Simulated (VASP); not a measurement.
# A VASP study of CeSb (r2SCAN + U): structure first, properties next, part 4 of 7

Aim: relax CeSb, then compute properties on the relaxed cell. Left out of this account: 1 further run (relaxation: a spoilt try). The start is a cell from a database of measured crystal structures.

VASP 6.6.1, plane waves and PAW; the level of theory is named at each step.

Still holding for the runs below: DFT+U on an f shell has many metastable occupations, and no search among them was made.

Still holding for the runs below: The cell holds one magnetic atom, so no antiferromagnetic order fits into it. Experiment finds antiferromagnetic order in this phase (below 17 K, arxiv:1611.02927), so this ferromagnetic run describes another state. The k-mesh is coarse for a metal.

So far, moment of the cell, from the last line of the log (μB): step 2 (full relaxation (r2SCAN + U)) 0.839; step 3 (second relaxation) 0.838; step 4 (single point with fields (r2SCAN + U)) 0.838. The relaxed cell has a = 6.348 Å (conventional setting).

The database entry behind the starting cell differs from later determinations by our own check (about 0.3 % short), so it need not match the best structure at ambient conditions.

### 5. Bands along the symmetry lines (r2SCAN + U)

This step: r2SCAN, DFT+U (Ce f 7 eV), spin-polarised from a ferromagnetic start; plane waves and PAW (Ce, Sb) (VASP 6.6.1).

The mesh alone shows little of the dispersion and can miss band extrema, so KPOINTS_OPT adds a path through the symmetry points after the self-consistent cycle.

Contents of INCAR:

```
SYSTEM = CeSb
PREC = Accurate
ENCUT = 400
EDIFF = 1E-06
NELM = 100
ISMEAR = 0
SIGMA = 0.05
LREAL = .FALSE.
ALGO = Normal
METAGGA = R2SCAN
LASPH = .TRUE.
NBANDS = 21
ISPIN = 2
MAGMOM = 0.761 -0.037
LDAU = .TRUE.
LDAUTYPE = 2
LDAUL = 3 -1
LDAUU = 7 0
LDAUJ = 0 0
LDAUPRINT = 1
LMAXMIX = 6
LORBIT = 11
LWAVE = .FALSE.
LCHARG = .FALSE.
KPAR = 2
```

Contents of POSCAR:

```
CeSb
1.0
    0.0000000000      3.1738509633      3.1738509633
    3.1738509633      0.0000000000      3.1738509633
    3.1738509633      3.1738509633      0.0000000000
Ce Sb
1 1
Direct
    0.0000000000      0.0000000000      0.0000000000
    0.5000000000      0.5000000000      0.5000000000
```

Contents of KPOINTS:

```
Automatic mesh
0
Gamma
6 6 6
0 0 0
```

Contents of KPOINTS_OPT:

```
Line mode
16
Line-mode
Reciprocal
  0.00000000   0.00000000   0.00000000 GAMMA
  0.50000000   0.00000000   0.50000000 X

  0.50000000   0.00000000   0.50000000 X
  0.50000000   0.25000000   0.75000000 W

  0.50000000   0.25000000   0.75000000 W
  0.37500000   0.37500000   0.75000000 K

  0.37500000   0.37500000   0.75000000 K
  0.00000000   0.00000000   0.00000000 GAMMA

  0.00000000   0.00000000   0.00000000 GAMMA
  0.50000000   0.50000000   0.50000000 L

  0.50000000   0.50000000   0.50000000 L
  0.62500000   0.25000000   0.62500000 U

  0.62500000   0.25000000   0.62500000 U
  0.50000000   0.25000000   0.75000000 W

  0.50000000   0.25000000   0.75000000 W
  0.50000000   0.50000000   0.50000000 L

  0.50000000   0.50000000   0.50000000 L
  0.37500000   0.37500000   0.75000000 K

  0.62500000   0.25000000   0.62500000 U
  0.50000000   0.00000000   0.50000000 X
```

Potentials, in the order of the species: Ce and Sb (PBE family, release 64).

On the command line:

```
$ mpirun -np 2 vasp_std
```

The log of the run:

```text
[... set-up lines as in an earlier step ...]
 entering main loop
       N       E                     dE             d eps       ncg     rms          rms(c)
DAV:   1     0.857670909972E+02    0.85767E+02   -0.51064E+03  1344   0.653E+02
DAV:   2    -0.463298228605E+02   -0.13210E+03   -0.11552E+03  1614   0.159E+02
DAV:   3    -0.618659388891E+02   -0.15536E+02   -0.15259E+02  1658   0.675E+01
DAV:   4    -0.623622144447E+02   -0.49628E+00   -0.49441E+00  1896   0.115E+01
DAV:   5    -0.623852557913E+02   -0.23041E-01   -0.23009E-01  2219   0.190E+00    0.844E+00
DAV:   6    -0.563175814508E+02    0.60677E+01   -0.57299E+00  1661   0.132E+01    0.273E+00
DAV:   7    -0.563807762718E+02   -0.63195E-01   -0.94162E-01  1748   0.506E+00    0.248E+00
DAV:   8    -0.568605499602E+02   -0.47977E+00   -0.33058E+00  1730   0.702E+00    0.810E+00
DAV:   9    -0.570275648798E+02   -0.16701E+00   -0.20241E-01  2120   0.304E+00    0.847E+00
DAV:  10    -0.569079854252E+02    0.11958E+00   -0.54842E-02  1748   0.202E+00    0.665E+00
DAV:  11    -0.568109758922E+02    0.97010E-01   -0.31051E-02  1928   0.116E+00    0.544E+00
DAV:  12    -0.566932121312E+02    0.11776E+00   -0.75317E-02  1669   0.203E+00    0.385E+00
DAV:  13    -0.565741876234E+02    0.11902E+00   -0.38032E-01  1760   0.429E+00    0.661E-01
DAV:  14    -0.565814535126E+02   -0.72659E-02   -0.47827E-02  1949   0.858E-01    0.277E-01
DAV:  15    -0.565828496193E+02   -0.13961E-02   -0.15442E-03  2025   0.207E-01    0.262E-01
DAV:  16    -0.565836115808E+02   -0.76196E-03   -0.19501E-04  2195   0.736E-02    0.243E-01
DAV:  17    -0.565848028086E+02   -0.11912E-02   -0.44689E-03  1718   0.275E-01    0.512E-01
DAV:  18    -0.565845253970E+02    0.27741E-03   -0.29716E-03  1640   0.375E-01    0.190E-01
DAV:  19    -0.565844914435E+02    0.33954E-04   -0.26716E-04  2035   0.904E-02    0.109E-01
DAV:  20    -0.565844942903E+02   -0.28469E-05   -0.15579E-05  1917   0.160E-02    0.985E-02
DAV:  21    -0.565844567995E+02    0.37491E-04   -0.83826E-05  1636   0.395E-02    0.334E-02
DAV:  22    -0.565844663276E+02   -0.95281E-05   -0.13678E-05  2259   0.225E-02    0.246E-02
DAV:  23    -0.565844662373E+02    0.90294E-07   -0.17681E-06  1281   0.876E-03
   1 F= -.56584466E+02 E0= -.56578823E+02  d E =-.112864E-01  mag=     0.8366
 Start KPOINTS_OPT (optional k-point list driver)
k-point batch [1-16\160]
       N       E                     dE             ncg
DAV:   1     0.727006898744E+03   -0.28109E+04     1344
DAV:   2    -0.135184924905E+04   -0.20789E+04     1711
DAV:   3    -0.159458557864E+04   -0.24274E+03     1618
DAV:   4    -0.160166400866E+04   -0.70784E+01     1959
DAV:   5    -0.160191210195E+04   -0.24809E+00     2103
DAV:   6    -0.160191752258E+04   -0.54206E-02     1989
DAV:   7    -0.160191761442E+04   -0.91842E-04     1979
DAV:   8    -0.160191761901E+04   -0.45808E-05     1538
DAV:   9    -0.160191761921E+04   -0.20151E-06      932
[...]
k-point batch [145-160\160]
       N       E                     dE             ncg
DAV:   1     0.514029289512E+03   -0.69985E+04     1352
DAV:   2    -0.138537667919E+04   -0.18994E+04     1685
DAV:   3    -0.164080036732E+04   -0.25542E+03     1624
DAV:   4    -0.164740903721E+04   -0.66087E+01     1846
DAV:   5    -0.164792535756E+04   -0.51632E+00     2201
DAV:   6    -0.164793216739E+04   -0.68098E-02     1871
DAV:   7    -0.164793240092E+04   -0.23352E-03     2150
DAV:   8    -0.164793240891E+04   -0.79899E-05     1401
DAV:   9    -0.164793240916E+04   -0.25048E-06      907
```

The job ended after 6.8 min (2 MPI ranks of AMD EPYC 7R43, shared host; peak memory 0.37 GiB; 14 min of CPU time).

From OUTCAR (step 5):

```text
   k-points           NKPTS =     16   k-points in BZ     NKDIM =     16   number of bands    NBANDS=     21

   NELECT =      17.0000    total number of electrons

atom =   1  type =  1  l = 3

 onsite density matrix

spin component  1

  0.1516 -0.0000  0.1142 -0.0000  0.0000 -0.0000 -0.0000
 -0.0000  0.0037 -0.0000  0.0000 -0.0000  0.0000 -0.0000
  0.1142 -0.0000  0.0926 -0.0000 -0.0000 -0.0000 -0.0000
 -0.0000  0.0000 -0.0000  0.2400 -0.0000 -0.0000 -0.0000
  0.0000 -0.0000 -0.0000 -0.0000  0.0926  0.0000 -0.1142
 -0.0000  0.0000 -0.0000 -0.0000  0.0000  0.0041 -0.0000
 -0.0000 -0.0000 -0.0000 -0.0000 -0.1142 -0.0000  0.1516

spin component  2

  0.0073  0.0000  0.0028 -0.0000  0.0000  0.0000 -0.0000
  0.0000  0.0006  0.0000 -0.0000 -0.0000 -0.0000 -0.0000
  0.0028  0.0000  0.0058 -0.0000 -0.0000  0.0000 -0.0000
 -0.0000 -0.0000 -0.0000  0.0095 -0.0000 -0.0000 -0.0000
  0.0000 -0.0000 -0.0000 -0.0000  0.0058  0.0000 -0.0028
  0.0000 -0.0000  0.0000 -0.0000  0.0000  0.0036  0.0000
 -0.0000 -0.0000 -0.0000 -0.0000 -0.0028  0.0000  0.0073

 occupancies and eigenvectors

  o =  0.0006  v =  0.0000  0.0000  0.0000  0.0000  0.0000  0.0000  0.0000  0.0000 -1.0000  0.0000 -0.0000 -0.0000 -0.0000 -0.0000      0.0000  0.0000  0.0000  0.0000  0.0000  0.0000  0.0000  0.0000  0.0000  0.0000  0.0000  0.0000  0.0000  0.0000
  o =  0.0036  v =  0.0000  0.0000  0.0000  0.0000  0.0000  0.0000  0.0000  0.0038  0.0000 -0.0049 -0.0000 -0.7906  0.0018 -0.6124      0.0000  0.0000  0.0000  0.0000  0.0000  0.0000  0.0000  0.0000  0.0000  0.0000  0.0000  0.0000  0.0000  0.0000
  o =  0.0036  v =  0.0000  0.0000  0.0000  0.0000  0.0000  0.0000  0.0000 -0.6124  0.0000  0.7906 -0.0000 -0.0049  0.0019 -0.0038      0.0000  0.0000  0.0000  0.0000  0.0000  0.0000  0.0000  0.0000  0.0000  0.0000  0.0000  0.0000  0.0000  0.0000
  o =  0.0036  v =  0.0000  0.0000  0.0000  0.0000  0.0000  0.0000  0.0000 -0.0012  0.0000  0.0015 -0.0000 -0.0015 -1.0000 -0.0011      0.0000  0.0000  0.0000  0.0000  0.0000  0.0000  0.0000  0.0000  0.0000  0.0000  0.0000  0.0000  0.0000  0.0000
  o =  0.0037  v = -0.0000 -1.0000  0.0000  0.0000 -0.0000  0.0000 -0.0000  0.0000  0.0000  0.0000  0.0000  0.0000  0.0000  0.0000      0.0000  0.0000  0.0000  0.0000  0.0000  0.0000  0.0000  0.0000  0.0000  0.0000  0.0000  0.0000  0.0000  0.0000
  o =  0.0041  v =  0.0001  0.0000 -0.0001  0.0000 -0.0002  1.0000 -0.0002  0.0000  0.0000  0.0000  0.0000  0.0000  0.0000  0.0000      0.0000  0.0000  0.0000  0.0000  0.0000  0.0000  0.0000  0.0000  0.0000  0.0000  0.0000  0.0000  0.0000  0.0000
  o =  0.0041  v =  0.0177  0.0000 -0.0229  0.0000 -0.7902 -0.0003 -0.6121  0.0000  0.0000  0.0000  0.0000  0.0000  0.0000  0.0000      0.0000  0.0000  0.0000  0.0000  0.0000  0.0000  0.0000  0.0000  0.0000  0.0000  0.0000  0.0000  0.0000  0.0000
  o =  0.0041  v =  0.6121 -0.0000 -0.7902  0.0000  0.0229 -0.0001  0.0177  0.0000  0.0000  0.0000  0.0000  0.0000  0.0000  0.0000      0.0000  0.0000  0.0000  0.0000  0.0000  0.0000  0.0000  0.0000  0.0000  0.0000  0.0000  0.0000  0.0000  0.0000
  o =  0.0095  v =  0.0000  0.0000  0.0000  0.0000  0.0000  0.0000  0.0000  0.0015 -0.0000  0.0012  1.0000  0.0009 -0.0000 -0.0011      0.0000  0.0000  0.0000  0.0000  0.0000  0.0000  0.0000  0.0000  0.0000  0.0000  0.0000  0.0000  0.0000  0.0000
  o =  0.0095  v =  0.0000  0.0000  0.0000  0.0000  0.0000  0.0000  0.0000  0.0428 -0.0000  0.0331  0.0013 -0.6115 -0.0000  0.7894      0.0000  0.0000  0.0000  0.0000  0.0000  0.0000  0.0000  0.0000  0.0000  0.0000  0.0000  0.0000  0.0000  0.0000
  o =  0.0095  v =  0.0000  0.0000  0.0000  0.0000  0.0000  0.0000  0.0000 -0.7894 -0.0000 -0.6115  0.0020 -0.0331 -0.0000  0.0428      0.0000  0.0000  0.0000  0.0000  0.0000  0.0000  0.0000  0.0000  0.0000  0.0000  0.0000  0.0000  0.0000  0.0000
  o =  0.2400  v =  0.0000  0.0000  0.0000  0.9999 -0.0094  0.0000  0.0121  0.0000  0.0000  0.0000  0.0000  0.0000  0.0000  0.0000      0.0000  0.0000  0.0000  0.0000  0.0000  0.0000  0.0000  0.0000  0.0000  0.0000  0.0000  0.0000  0.0000  0.0000
  o =  0.2400  v =  0.7906  0.0000  0.6124 -0.0000  0.0000 -0.0000 -0.0000  0.0000  0.0000  0.0000  0.0000  0.0000  0.0000  0.0000      0.0000  0.0000  0.0000  0.0000  0.0000  0.0000  0.0000  0.0000  0.0000  0.0000  0.0000  0.0000  0.0000  0.0000
  o =  0.2400  v = -0.0000 -0.0000  0.0000  0.0153  0.6123  0.0000 -0.7905  0.0000  0.0000  0.0000  0.0000  0.0000  0.0000  0.0000      0.0000  0.0000  0.0000  0.0000  0.0000  0.0000  0.0000  0.0000  0.0000  0.0000  0.0000  0.0000  0.0000  0.0000

 E-fermi :   7.2304

 spin component 1
 k-point     1 :       0.0000    0.0000    0.0000
  band No.  band energies     occupation
    ...
      4     -12.2620      1.00000
      5      -3.0612      1.00000
      6       6.2884      1.00000
      7       6.2884      1.00000
      8       6.2884      1.00000
      9       7.6121      0.00000
     10       7.6121      0.00000
     11       7.6121      0.00000
     12       8.1481      0.00000
     13       8.1481      0.00000
    ...

 k-point     2 :       0.1667    0.0000    0.0000
  band No.  band energies     occupation
    ...
      4     -12.2643      1.00000
      5      -2.7415      1.00000
      6       5.2836      1.00000
      7       5.6684      1.00000
      8       5.6684      1.00000
      9       7.2724      0.11745
     10       7.4585      0.00000
     11       7.4586      0.00000
     12       8.0275      0.00000
     13       8.0275      0.00000
    ...

  Total        0.0530815      0.0530815      0.0530815      0.0000000      0.0000000      0.0000000
  in kB        1.3300373      1.3300373      1.3300373      0.0000000      0.0000000      0.0000000
  external PRESSURE =       1.3300373 kB  Pullay stress =       0.0000000 kB

 POSITION                                       TOTAL-FORCE (eV/Angst)
 -----------------------------------------------------------------------------------
      0.00000      0.00000      0.00000         0.000000     -0.000000     -0.000000
      3.17385      3.17385      3.17385        -0.000000      0.000000      0.000000
 -----------------------------------------------------------------------------------
    total drift:                               -0.000000      0.000000      0.000000

  FREE ENERGIE OF THE ION-ELECTRON SYSTEM (eV)
  ---------------------------------------------------
  free  energy   TOTEN  =       -56.5844662373 eV

  energy  without entropy=      -56.5731798180  energy(sigma->0) =      -56.57882303

[... 8 parts as in an earlier step ...]

[... 14 further parts left out ...]
```

Spin-orbit coupling is off here; with elements this heavy it splits and shifts levels by tenths of an eV or more.

This step gave:

- SCF cycles: 23
- bands: 21
- Fermi energy: 7.230 eV
- pressure: 0.1330 GPa
- moment of the cell, from the last line of the log: 0.8366 μB

Spin up. The electronic bands at the labelled points (eV, zero at the Fermi level; # counts the bands kept):

| point | #2 | #3 | #4 | #5 | #6 | #7 | #8 | #9 |
| --- | --- | --- | --- | --- | --- | --- | --- | --- |
| Γ | -0.94 | -0.94 | -0.94 | 0.38 | 0.38 | 0.38 | 0.92 | 0.92 |
| 0.47 of the way | -3.13 | -1.28 | -1.28 | -0.51 | 0.12 | 0.33 | 0.33 | 1.25 |
| X | -2.63 | -1.22 | -1.18 | -1.18 | 0.05 | 0.34 | 0.34 | 1.78 |
| 0.47 of the way | -2.62 | -2.00 | -1.98 | -0.32 | 0.04 | 0.15 | 0.57 | 1.78 |
| W | -2.81 | -2.47 | -2.47 | -0.01 | -0.01 | 0.10 | 1.57 | 1.57 |
| 0.47 of the way | -2.86 | -2.56 | -2.24 | -0.06 | 0.02 | 0.11 | 1.04 | 1.77 |
| K | -2.91 | -2.59 | -2.02 | -0.12 | 0.03 | 0.12 | 0.66 | 1.77 |
| 0.47 of the way | -3.42 | -2.47 | -1.99 | -0.05 | 0.10 | 0.13 | 1.09 | 1.67 |
| Γ | -0.94 | -0.94 | -0.94 | 0.38 | 0.38 | 0.38 | 0.92 | 0.92 |
| 0.47 of the way | -2.65 | -1.95 | -1.95 | -0.01 | 0.16 | 0.16 | 1.07 | 1.07 |
| L | -4.42 | -2.75 | -2.75 | -0.01 | 0.09 | 0.09 | 1.69 | 2.00 |
| 0.53 of the way | -3.87 | -2.61 | -2.50 | -0.02 | 0.06 | 0.10 | 1.45 | 1.76 |
| U | -2.91 | -2.59 | -2.02 | -0.12 | 0.03 | 0.12 | 0.66 | 1.77 |
| 0.53 of the way | -2.86 | -2.56 | -2.24 | -0.06 | 0.02 | 0.11 | 1.04 | 1.77 |
| W | -2.81 | -2.47 | -2.47 | -0.01 | -0.01 | 0.10 | 1.57 | 1.57 |
| 0.53 of the way | -3.86 | -2.60 | -2.52 | -0.02 | 0.06 | 0.09 | 1.64 | 1.68 |
| L | -4.42 | -2.75 | -2.75 | -0.01 | 0.09 | 0.09 | 1.69 | 2.00 |
| 0.47 of the way | -3.99 | -2.64 | -2.56 | -0.02 | 0.06 | 0.09 | 1.56 | 1.76 |
| K | -2.91 | -2.59 | -2.02 | -0.12 | 0.03 | 0.12 | 0.66 | 1.77 |
| jump to U | -2.91 | -2.59 | -2.02 | -0.12 | 0.03 | 0.12 | 0.66 | 1.77 |
| 0.47 of the way | -2.63 | -2.06 | -1.50 | -0.54 | 0.04 | 0.20 | 0.37 | 1.78 |
| X | -2.63 | -1.22 | -1.18 | -1.18 | 0.05 | 0.34 | 0.34 | 1.78 |

Of the projections kept (Ce, Sb), the largest for each band there; the rest of the weight can lie on other orbitals:

| point | #2 | #3 | #4 | #5 | #6 | #7 | #8 | #9 |
| --- | --- | --- | --- | --- | --- | --- | --- | --- |
| Γ | Ce 0.71 | Ce 0.71 | Ce 0.71 | Ce 0.95 | Ce 0.95 | Ce 0.95 | Ce 0.93 | Ce 0.93 |
| X | Sb 0.74 | Ce 0.94 | Sb 0.57 | Sb 0.57 | Ce 1.00 | Ce 0.95 | Ce 0.95 | Ce 1.00 |
| W | Sb 0.59 | Sb 0.61 | Sb 0.61 | Ce 0.99 | Ce 0.99 | Ce 1.00 | Ce 0.92 | Ce 0.92 |
| K | Sb 0.59 | Sb 0.67 | Sb 0.56 | Ce 0.97 | Ce 1.00 | Ce 1.00 | Ce 0.91 | Ce 1.00 |
| Γ | Ce 0.71 | Ce 0.71 | Ce 0.71 | Ce 0.95 | Ce 0.95 | Ce 0.95 | Ce 0.93 | Ce 0.93 |
| L | Sb 0.61 | Ce 0.50 | Ce 0.50 | Ce 1.00 | Ce 1.00 | Ce 1.00 | Ce 1.00 | Ce 1.00 |

Spin down. The electronic bands at the labelled points (eV, zero at the Fermi level; # counts the bands kept):

| point | #1 | #2 | #3 | #4 | #5 | #6 | #7 | #8 |
| --- | --- | --- | --- | --- | --- | --- | --- | --- |
| Γ | -10.30 | -0.26 | -0.26 | -0.26 | 0.55 | 0.55 | 0.55 | 1.19 |
| 0.47 of the way | -9.71 | -3.02 | -1.05 | -1.05 | -0.31 | 1.53 | 2.14 | 2.14 |
| X | -9.61 | -2.56 | -1.03 | -1.03 | -1.01 | 2.16 | 2.36 | 2.52 |
| 0.47 of the way | -9.47 | -2.55 | -1.93 | -1.87 | 0.16 | 2.30 | 2.42 | 2.52 |
| W | -9.29 | -2.75 | -2.39 | -2.39 | 1.59 | 1.59 | 2.45 | 2.51 |
| 0.47 of the way | -9.30 | -2.79 | -2.48 | -2.16 | 0.97 | 2.03 | 2.47 | 2.49 |
| K | -9.31 | -2.83 | -2.52 | -1.95 | 0.55 | 2.24 | 2.46 | 2.49 |
| 0.47 of the way | -9.37 | -3.33 | -2.37 | -1.87 | 1.28 | 1.72 | 2.09 | 2.32 |
| Γ | -10.30 | -0.26 | -0.26 | -0.26 | 0.55 | 0.55 | 0.55 | 1.19 |
| 0.47 of the way | -9.71 | -2.52 | -1.79 | -1.79 | 1.17 | 1.23 | 1.23 | 2.44 |
| L | -8.79 | -4.33 | -2.68 | -2.68 | 2.08 | 2.29 | 2.29 | 2.57 |
| 0.53 of the way | -9.02 | -3.78 | -2.54 | -2.43 | 1.50 | 2.19 | 2.23 | 2.52 |
| U | -9.31 | -2.83 | -2.52 | -1.95 | 0.55 | 2.24 | 2.46 | 2.49 |
| 0.53 of the way | -9.30 | -2.79 | -2.48 | -2.16 | 0.97 | 2.03 | 2.47 | 2.49 |
| W | -9.29 | -2.75 | -2.39 | -2.39 | 1.59 | 1.59 | 2.45 | 2.51 |
| 0.53 of the way | -9.02 | -3.78 | -2.52 | -2.44 | 1.69 | 1.87 | 2.34 | 2.51 |
| L | -8.79 | -4.33 | -2.68 | -2.68 | 2.08 | 2.29 | 2.29 | 2.57 |
| 0.47 of the way | -8.97 | -3.90 | -2.56 | -2.48 | 1.62 | 2.20 | 2.21 | 2.52 |
| K | -9.31 | -2.83 | -2.52 | -1.95 | 0.55 | 2.24 | 2.46 | 2.49 |
| jump to U | -9.31 | -2.83 | -2.52 | -1.95 | 0.55 | 2.24 | 2.46 | 2.49 |
| 0.47 of the way | -9.51 | -2.55 | -1.96 | -1.40 | -0.23 | 2.33 | 2.42 | 2.52 |
| X | -9.61 | -2.56 | -1.03 | -1.03 | -1.01 | 2.16 | 2.36 | 2.52 |

Of the projections kept (Ce, Sb), the largest for each band there; the rest of the weight can lie on other orbitals:

| point | #1 | #2 | #3 | #4 | #5 | #6 | #7 | #8 |
| --- | --- | --- | --- | --- | --- | --- | --- | --- |
| Γ | Sb 0.94 | Sb 0.70 | Sb 0.70 | Sb 0.70 | Ce 0.95 | Ce 0.95 | Ce 0.95 | Ce 0.92 |
| X | Sb 0.91 | Sb 0.74 | Sb 0.76 | Sb 0.76 | Ce 0.93 | Ce 0.93 | Ce 1.00 | Ce 1.00 |
| W | Sb 0.90 | Sb 0.61 | Sb 0.63 | Sb 0.63 | Ce 0.88 | Ce 0.88 | Ce 0.99 | Ce 0.99 |
| K | Sb 0.90 | Sb 0.62 | Sb 0.68 | Sb 0.60 | Ce 0.83 | Ce 1.00 | Ce 0.98 | Ce 0.99 |
| Γ | Sb 0.94 | Sb 0.70 | Sb 0.70 | Sb 0.70 | Ce 0.95 | Ce 0.95 | Ce 0.95 | Ce 0.92 |
| L | Sb 0.88 | Sb 0.64 | Sb 0.53 | Sb 0.53 | Ce 0.97 | Ce 0.99 | Ce 0.99 | Ce 1.00 |

There is no gap at this level.

(Part 4 of 7 ends here.)

[Lines on the potential files, build, host, timing and source positions are cut from VASP's logs without a mark.]

[Logs are printed without paths, hosts, clocks, repeated set-up lines and the standing remarks that a program may print on its own settings, such as how far it seeks lower states.]

[Hosts, paths, dates, database ids (printed as entryN), source tags and the programs' standing remarks are cut or masked in the printed files.]

[A measured line is paired with the nearest computed mode of its activity, which favours agreement.]

[In band tables of VASP the shares of atoms and orbitals are scaled to a sum of 1 inside the atoms' spheres.]
